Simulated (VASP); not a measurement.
# K2YCuBr6 (Fm-3m) in VASP: single point with PBEsol

Aim: the single point of K2YCuBr6 with PBEsol.

All numbers are computed with VASP 6.6.1; they aren't measurements. Logs are shortened: lines on timing, memory, paths and dates and some standing lists are left out, and cuts for length are marked.

**1. The cell of the first run**

Symmetry: Fm-3m, No. 225, cubic system. The conventional cell has a = 10.938 Å, b = 10.938 Å, c = 10.938 Å, α = 90.00°, β = 90.00°, γ = 90.00°. K (site symmetry -43m) has 12 Br at 3.87 Å and 4 Y at 4.74 Å and 4 Cu at 4.74 Å within 5.1 Å. Within 3.7 Å of Y (site symmetry m-3m) lie 6 Br at 2.79 Å. Within 3.5 Å of Cu (site symmetry m-3m) lie 6 Br at 2.68 Å. Br (site symmetry 4mm) has 1 Cu at 2.68 Å and 1 Y at 2.79 Å within 3.5 Å.

**2. Single point, PBEsol**

The input, INCAR:

```
SYSTEM = K2YCuBr6
ALGO = Normal
EDIFF = 1E-7
ENCUT = 520
GGA = PS
ISIF = 2
ISMEAR = 0
LASPH = .True.
LCHARG = .False.
LREAL = .False.
LWAVE = .False.
NBANDS = 52
NELM = 100
PREC = Accurate
SIGMA = 0.01
```

The input, KPOINTS:

```
k-points
0
Gamma
  4 4 4
  0 0 0
```

The input, POSCAR:

```
K2YCuBr6
1.0
    0.0000000000      5.4688960000      5.4688960000
    5.4688960000      0.0000000000      5.4688960000
    5.4688960000      5.4688960000      0.0000000000
K Y Cu Br
2 1 1 6
Direct
    0.7500000000      0.7500000000      0.7500000000
    0.2500000000      0.2500000000      0.2500000000
    0.0000000000      0.0000000000      0.0000000000
    0.5000000000      0.5000000000      0.5000000000
    0.7447840000      0.7447840000      0.2552160000
    0.7447840000      0.2552160000      0.2552160000
    0.2552160000      0.2552160000      0.7447840000
    0.7447840000      0.2552160000      0.7447840000
    0.2552160000      0.7447840000      0.2552160000
    0.2552160000      0.7447840000      0.7447840000
```

Potentials or basis: VASP PAW PBE potentials, release 64 (K_sv, Y_sv, Cu, Br).

The run is started by

```sh
$ cat potpaw_PBE.64/K_sv/POTCAR potpaw_PBE.64/Y_sv/POTCAR potpaw_PBE.64/Cu/POTCAR potpaw_PBE.64/Br/POTCAR > POTCAR
$ mpirun -np 1 vasp_std > vasp.out
```

OUTCAR:

```text
SYSTEM = K2YCuBr6
   EDIFF = 1E-7
   ENCUT = 520
   GGA = PS
   ISIF = 2
   ISMEAR = 0
   LASPH = .True.
   LREAL = .False.
   NELM = 100
   PREC = Accurate

 ion  position               nearest neighbor table
   1  0.750  0.750  0.750-
   2  0.250  0.250  0.250-
   3  0.000  0.000  0.000-   5 2.79   6 2.79   7 2.79   8 2.79   9 2.79  10 2.79
   4  0.500  0.500  0.500-   5 2.68   6 2.68   7 2.68   8 2.68   9 2.68  10 2.68
   5  0.745  0.745  0.255-   4 2.68   3 2.79
   6  0.745  0.255  0.255-   4 2.68   3 2.79
   7  0.255  0.255  0.745-   4 2.68   3 2.79
   8  0.745  0.255  0.745-   4 2.68   3 2.79
   9  0.255  0.745  0.255-   4 2.68   3 2.79
  10  0.255  0.745  0.745-   4 2.68   3 2.79

  LATTYP: Found a face centered cubic cell.
 ALAT       =    10.9377920000

  Lattice vectors:

 A1 = (   0.0000000000,   5.4688960000,   5.4688960000)
 A2 = (   5.4688960000,   0.0000000000,   5.4688960000)
 A3 = (   5.4688960000,   5.4688960000,   0.0000000000)

Analysis of symmetry for initial positions (statically):
=====================================================================
 Subroutine PRICEL returns:
 Original cell was already a primitive cell.

 Routine SETGRP: Setting up the symmetry group for a
 face centered cubic supercell.

 Subroutine GETGRP returns: Found 48 space group operations
 (whereof 48 operations were pure point group operations)
 out of a pool of 48 trial point group operations.

The static configuration has the point symmetry O_h .

Analysis of symmetry for dynamics (positions and initial velocities):
=====================================================================
 Subroutine PRICEL returns:
 Original cell was already a primitive cell.

 Routine SETGRP: Setting up the symmetry group for a
 face centered cubic supercell.

 Subroutine GETGRP returns: Found 48 space group operations
 (whereof 48 operations were pure point group operations)
 out of a pool of 48 trial point group operations.

The dynamic configuration has the point symmetry O_h .

 Subroutine INISYM returns: Found 48 space group operations
 (whereof 48 operations are pure point group operations),
 and found     1 'primitive' translations

----------------------------------------------------------------------------------------

                                     Primitive cell

  volume of cell :     327.1365

  direct lattice vectors                    reciprocal lattice vectors
     0.000000000  5.468896000  5.468896000    -0.091426131  0.091426131  0.091426131
     5.468896000  0.000000000  5.468896000     0.091426131 -0.091426131  0.091426131
     5.468896000  5.468896000  0.000000000     0.091426131  0.091426131 -0.091426131

  length of vectors
     7.734186894  7.734186894  7.734186894     0.158354703  0.158354703  0.158354703

  position of ions in fractional coordinates (direct lattice)
     0.750000000  0.750000000  0.750000000
     0.250000000  0.250000000  0.250000000
     0.000000000  0.000000000  0.000000000
     0.500000000  0.500000000  0.500000000
     0.744784000  0.744784000  0.255216000
     0.744784000  0.255216000  0.255216000
     0.255216000  0.255216000  0.744784000
     0.744784000  0.255216000  0.744784000
     0.255216000  0.744784000  0.255216000
     0.255216000  0.744784000  0.744784000

  ion indices of the primitive-cell ions
   primitive index   ion index
                 1           1
                 2           2
                 3           3
                 4           4
                 5           5
                 6           6
                 7           7
                 8           8
                 9           9
                10          10

----------------------------------------------------------------------------------------

 KPOINTS: k-points

Automatic generation of k-mesh.
 Grid dimensions read from file:
 generate k-points for:    4    4    4

 Generating k-lattice:

  Cartesian coordinates                     Fractional coordinates (reciprocal lattice)
    -0.022856533  0.022856533  0.022856533     0.250000000  0.000000000  0.000000000
     0.022856533 -0.022856533  0.022856533     0.000000000  0.250000000  0.000000000
     0.022856533  0.022856533 -0.022856533     0.000000000  0.000000000  0.250000000

  Length of vectors
     0.039588676  0.039588676  0.039588676

  Shift w.r.t. Gamma in fractional coordinates (k-lattice)
     0.000000000  0.000000000  0.000000000

 Subroutine IBZKPT returns following result:
 ===========================================

 Found      8 irreducible k-points:

 Following reciprocal coordinates:
            Coordinates               Weight
  0.000000  0.000000  0.000000      1.000000
  0.250000  0.000000  0.000000      8.000000
  0.500000  0.000000  0.000000      4.000000
  0.250000  0.250000  0.000000      6.000000
  0.500000  0.250000  0.000000     24.000000
 -0.250000  0.250000  0.000000     12.000000
  0.500000  0.500000  0.000000      3.000000
 -0.250000  0.500000  0.250000      6.000000
   k-points           NKPTS =      8   k-points in BZ     NKDIM =      8   number of bands    NBANDS=     52
   number of dos      NEDOS =    301   number of ions     NIONS =     10
   total plane-waves  NPLWV = 216000
   dimension x,y,z NGX =    60 NGY =   60 NGZ =   60
   dimension x,y,z NGXF=   120 NGYF=  120 NGZF=  120
   ions per type =               2   1   1   6
   NGX,Y,Z   is equivalent  to a cutoff of  12.90, 12.90, 12.90 a.u.
   NGXF,Y,Z  is equivalent  to a cutoff of  25.79, 25.79, 25.79 a.u.
 SYSTEM =  K2YCuBr6
   PREC   = accura    normal or accurate (medium, high low for compatibility)
   ISTART =      0    job   : 0-new  1-cont  2-samecut
   ICHARG =      2    charge: 1-file 2-atom 10-const
   ISPIN  =      1    spin polarized calculation?
   LNONCOLLINEAR =      F non collinear calculations
   LSORBIT =      F    spin-orbit coupling
   LASPH  =      T    aspherical Exc in radial PAW
   ENCUT  =  520.0 eV  38.22 Ry    6.18 a.u.  14.38 14.38 14.38*2*pi/ulx,y,z
   NELM   =    100;   NELMIN=  2; NELMDL= -5     # of ELM steps
   EDIFF  = 0.1E-06   stopping-criterion for ELM
   LREAL  =      F    real-space projection
   EDIFFG = 0.1E-05   stopping-criterion for IOM
   NSW    =      0    number of steps for IOM
   IBRION =     -1    ionic relax: 0-MD 1-quasi-New 2-CG
   NFREE  =      0    steps in history (QN), initial steepest desc. (CG)
   ISIF   =      2    stress and relaxation
   ISYM   =      2    0-nonsym 1-usesym 2-fastsym
   POTIM  = 0.5000    time-step for ionic-motion
   TEBEG  =    0.0;   TEEND  =   0.0 temperature during run
   PSTRESS=    0.0 pullay stress
   NELECT =      82.0000    total number of electrons
   NUPDOWN=      -1.0000    fix difference up-down
   EMIN   =  10.00;   EMAX   =-10.00  energy-range for DOS
   EFERMI =   0.00;   METHOD = LEGACY
   ISMEAR =     0;   SIGMA  =   0.01  broadening in eV -4-tet -1-fermi 0-gaus
   EFERMI_NEDOS =   21; number of points for ismear=-14 and -15
   IALGO  =     38    algorithm
   IMIX   =      4    mixing-type and parameters
     AMIX     =   0.40;   BMIX     =  1.00
     AMIX_MAG =   1.60;   BMIX_MAG =  1.00
  volume/ion in A,a.u.               =      32.71       220.76
  Fermi-wavevector in a.u.,A,eV,Ry     =   1.032214  1.950602 14.496544  1.065466
  Thomas-Fermi vector in A             =   2.166401
   LORBIT       =      0    0 simple, 1 ext, 2 COOP (PROOUT), +10 PAW based schemes
   GGA     = PS    functional components
   LHFCALC =     F    Hartree Fock is set to
   AEXX    =    0.0000 exact exchange contribution
   IVDW    =     0    specifies the selected vdW correction
   LEPSILON=     F    determine dielectric tensor
   LRPA    =     F    only Hartree local field effects (RPA)
 non-spin polarized calculation
 Gauss-broadening in eV      SIGMA  =   0.01
  energy-cutoff  :      520.00
  volume of cell :      327.14
 maximum number of plane-waves:      8836
 NGX is ok and might be reduce to    60
   NGX = 29   NGY = 29   NGZ = 29

 number of electron      81.9999999 magnetization

 Free energy of the ion-electron system (eV)
  ---------------------------------------------------
  ext. energy  EPLUGINS =         0.00000000
  ---------------------------------------------------
  free energy    TOTEN  =       -38.88871749 eV

  energy without entropy =      -38.88871749  energy(sigma->0) =      -38.88871749

 E-fermi :   1.0567     XC(G=0):  -8.0755

 val. band max:        0.9597115119   @ k =   0.5000   0.0000   0.0000
 cond. band min:       2.9735607328   @ k =   0.0000   0.0000   0.0000
 fundamental gap:      2.0138492209
 Fermi energy:         1.0566646291

 k-point     1 :       0.0000    0.0000    0.0000
  band No.  band energies     occupation
      1     -41.8906      2.00000
      2     -29.2348      2.00000
      3     -29.2343      2.00000
      4     -21.9385      2.00000
      5     -21.9385      2.00000
      6     -21.9385      2.00000
[... 44 lines left out ...]
     51       5.6555      0.00000
     52       5.6555      0.00000

 k-point     2 :       0.2500    0.0000    0.0000
  band No.  band energies     occupation
      1     -41.8906      2.00000
      2     -29.2347      2.00000
      3     -29.2344      2.00000
      4     -21.9385      2.00000
      5     -21.9385      2.00000
      6     -21.9385      2.00000
[... 44 lines left out ...]
     51       5.9506      0.00000
     52       5.9506      0.00000
[... 273 lines left out ...]
     51       6.7457      0.00000
     52       6.9834      0.00000

 k-point     8 :      -0.2500    0.5000    0.2500
  band No.  band energies     occupation
      1     -41.8906      2.00000
      2     -29.2346      2.00000
      3     -29.2346      2.00000
      4     -21.9385      2.00000
      5     -21.9385      2.00000
      6     -21.9385      2.00000
[... 44 lines left out ...]
     51       7.1181      0.00000
     52       7.1967      0.00000

------------------------ aborting loop because EDIFF is reached ----------------------------------------

  FORCE on cell =-STRESS in cart. coord.  units (eV):
  Direction    XX          YY          ZZ          XY          YZ          ZX
  --------------------------------------------------------------------------------------
  -------------------------------------------------------------------------------------
  Total       -3.3828570     -3.3828570     -3.3828570      0.0000000     -0.0000000     -0.0000000
  in kB      -16.5678148    -16.5678148    -16.5678148      0.0000000     -0.0000000     -0.0000000
  external PRESSURE =     -16.5678148 kB  Pullay stress =       0.0000000 kB

 VOLUME and BASIS-vectors are now :
 -----------------------------------------------------------------------------
  energy-cutoff  :      520.00
  volume of cell :      327.14
      direct lattice vectors                 reciprocal lattice vectors
     0.000000000  5.468896000  5.468896000    -0.091426131  0.091426131  0.091426131
     5.468896000  0.000000000  5.468896000     0.091426131 -0.091426131  0.091426131
     5.468896000  5.468896000  0.000000000     0.091426131  0.091426131 -0.091426131

 POSITION                                       TOTAL-FORCE (eV/Angst)
 -----------------------------------------------------------------------------------
      8.20334      8.20334      8.20334        -0.000000     -0.000000     -0.000000
      2.73445      2.73445      2.73445         0.000000     -0.000000      0.000000
      0.00000      0.00000      0.00000         0.000000     -0.000000     -0.000000
      5.46890      5.46890      5.46890         0.000000     -0.000000     -0.000000
      5.46890      5.46890      8.14629         0.000000     -0.000000     -0.004050
      2.79150      5.46890      5.46890         0.004050     -0.000000     -0.000000
      5.46890      5.46890      2.79150         0.000000     -0.000000      0.004050
      5.46890      8.14629      5.46890         0.000000     -0.004050     -0.000000
      5.46890      2.79150      5.46890         0.000000      0.004050     -0.000000
      8.14629      5.46890      5.46890        -0.004050     -0.000000     -0.000000
 -----------------------------------------------------------------------------------
    total drift:                                0.000000      0.000000      0.000000

  FREE ENERGIE OF THE ION-ELECTRON SYSTEM (eV)
  ---------------------------------------------------
  free  energy   TOTEN  =       -38.8887174948 eV

  energy  without entropy=      -38.8887174948  energy(sigma->0) =      -38.88871749
```

Wall time 7.8 min (1 thread of AMD EPYC 7R43 (Zen 3), shared host); peak memory 0.55 GiB.

What came out:

| Property | Result |
| --- | --- |
| Free energy | -38.8887 eV |
| Pressure | -1.7 GPa |
| Largest force | 0.004 eV/Å |
| Band gap on the k mesh | 2.01 eV (least direct gap 2.29 eV) |

Forces on the atoms (eV/Å):
```
K    0.000  0.000  0.000
K    0.000  0.000  0.000
Y    0.000  0.000  0.000
Cu   0.000  0.000  0.000
Br   0.000  0.000 -0.004
Br   0.004  0.000  0.000
Br   0.000  0.000  0.004
Br   0.000 -0.004  0.000
Br   0.000  0.004  0.000
Br  -0.004  0.000  0.000
```

Levels at points of the mesh, in eV from the valence-band top:
```
           k point  band 39  band 40  band 41  band 42  band 43  band 44
(0.00, 0.00, 0.00)    -0.74    -0.28    -0.28     2.01     2.55     2.55
(0.50, 0.00, 0.00)    -0.64     0.00     0.00     2.53     2.76     2.76
(0.50, 0.50, 0.00)    -0.56    -0.37    -0.28     2.20     2.62     3.06
```

Caveat: the PAW data sets were made with another functional, which shifts forces and pressure a little. A k mesh can miss the band edges.
